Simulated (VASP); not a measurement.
## TaRu: single point with PBE

Crystal: TaRu.

```
Ta Ru
1.0
     3.17367    0.00000    0.00000
     0.00000    3.17367    0.00000
     0.00000    0.00000    3.17367
Ta Ru
1 1
Direct
  0.50000 0.50000 0.50000
  0.00000 0.00000 0.00000
```

- Program: VASP 6.6.1
- Task: single point
- Functional: PBE
- Potentials or basis: VASP PAW PBE potentials, release 64 (Ta_pv, Ru_pv)
- Cutoff: 520 eV
- k mesh: 16 × 16 × 16
- Occupations: gaussian, width 0.15 eV
- Spin: no spin polarisation
- Dipole correction: no
- Further INCAR settings: ALGO = Normal; EDIFF = 1e-06; NBANDS = 20

| Property | Result |
| --- | --- |
| Pressure | 0.1 GPa |
| Band gap on the k mesh | none (metal or under the smearing width) |

Levels at points of the mesh, in eV from the Fermi level:
| k point | band 10 | band 11 | band 12 | band 13 | band 14 | band 15 |
| --- | --- | --- | --- | --- | --- | --- |
| (0.00, 0.00, 0.00) | -2.39 | -2.39 | -2.39 | 0.99 | 0.99 | 4.03 |
| (0.50, 0.00, 0.00) | -2.39 | -2.39 | -2.39 | -1.41 | -0.04 | -0.04 |
| (0.50, 0.50, 0.00) | -4.09 | -0.37 | 0.08 | 0.51 | 0.51 | 1.60 |
| (0.50, 0.50, 0.50) | -2.97 | -2.97 | -2.97 | -0.29 | -0.29 | 4.25 |

It took 37 s on 1 thread of Intel(R) Xeon(R) Platinum 8375C CPU @ 2.90GHz (Ice Lake), on a shared host, peak memory 0.22 GiB.

Spin-orbit coupling is left out, which matters for the levels of Ta.
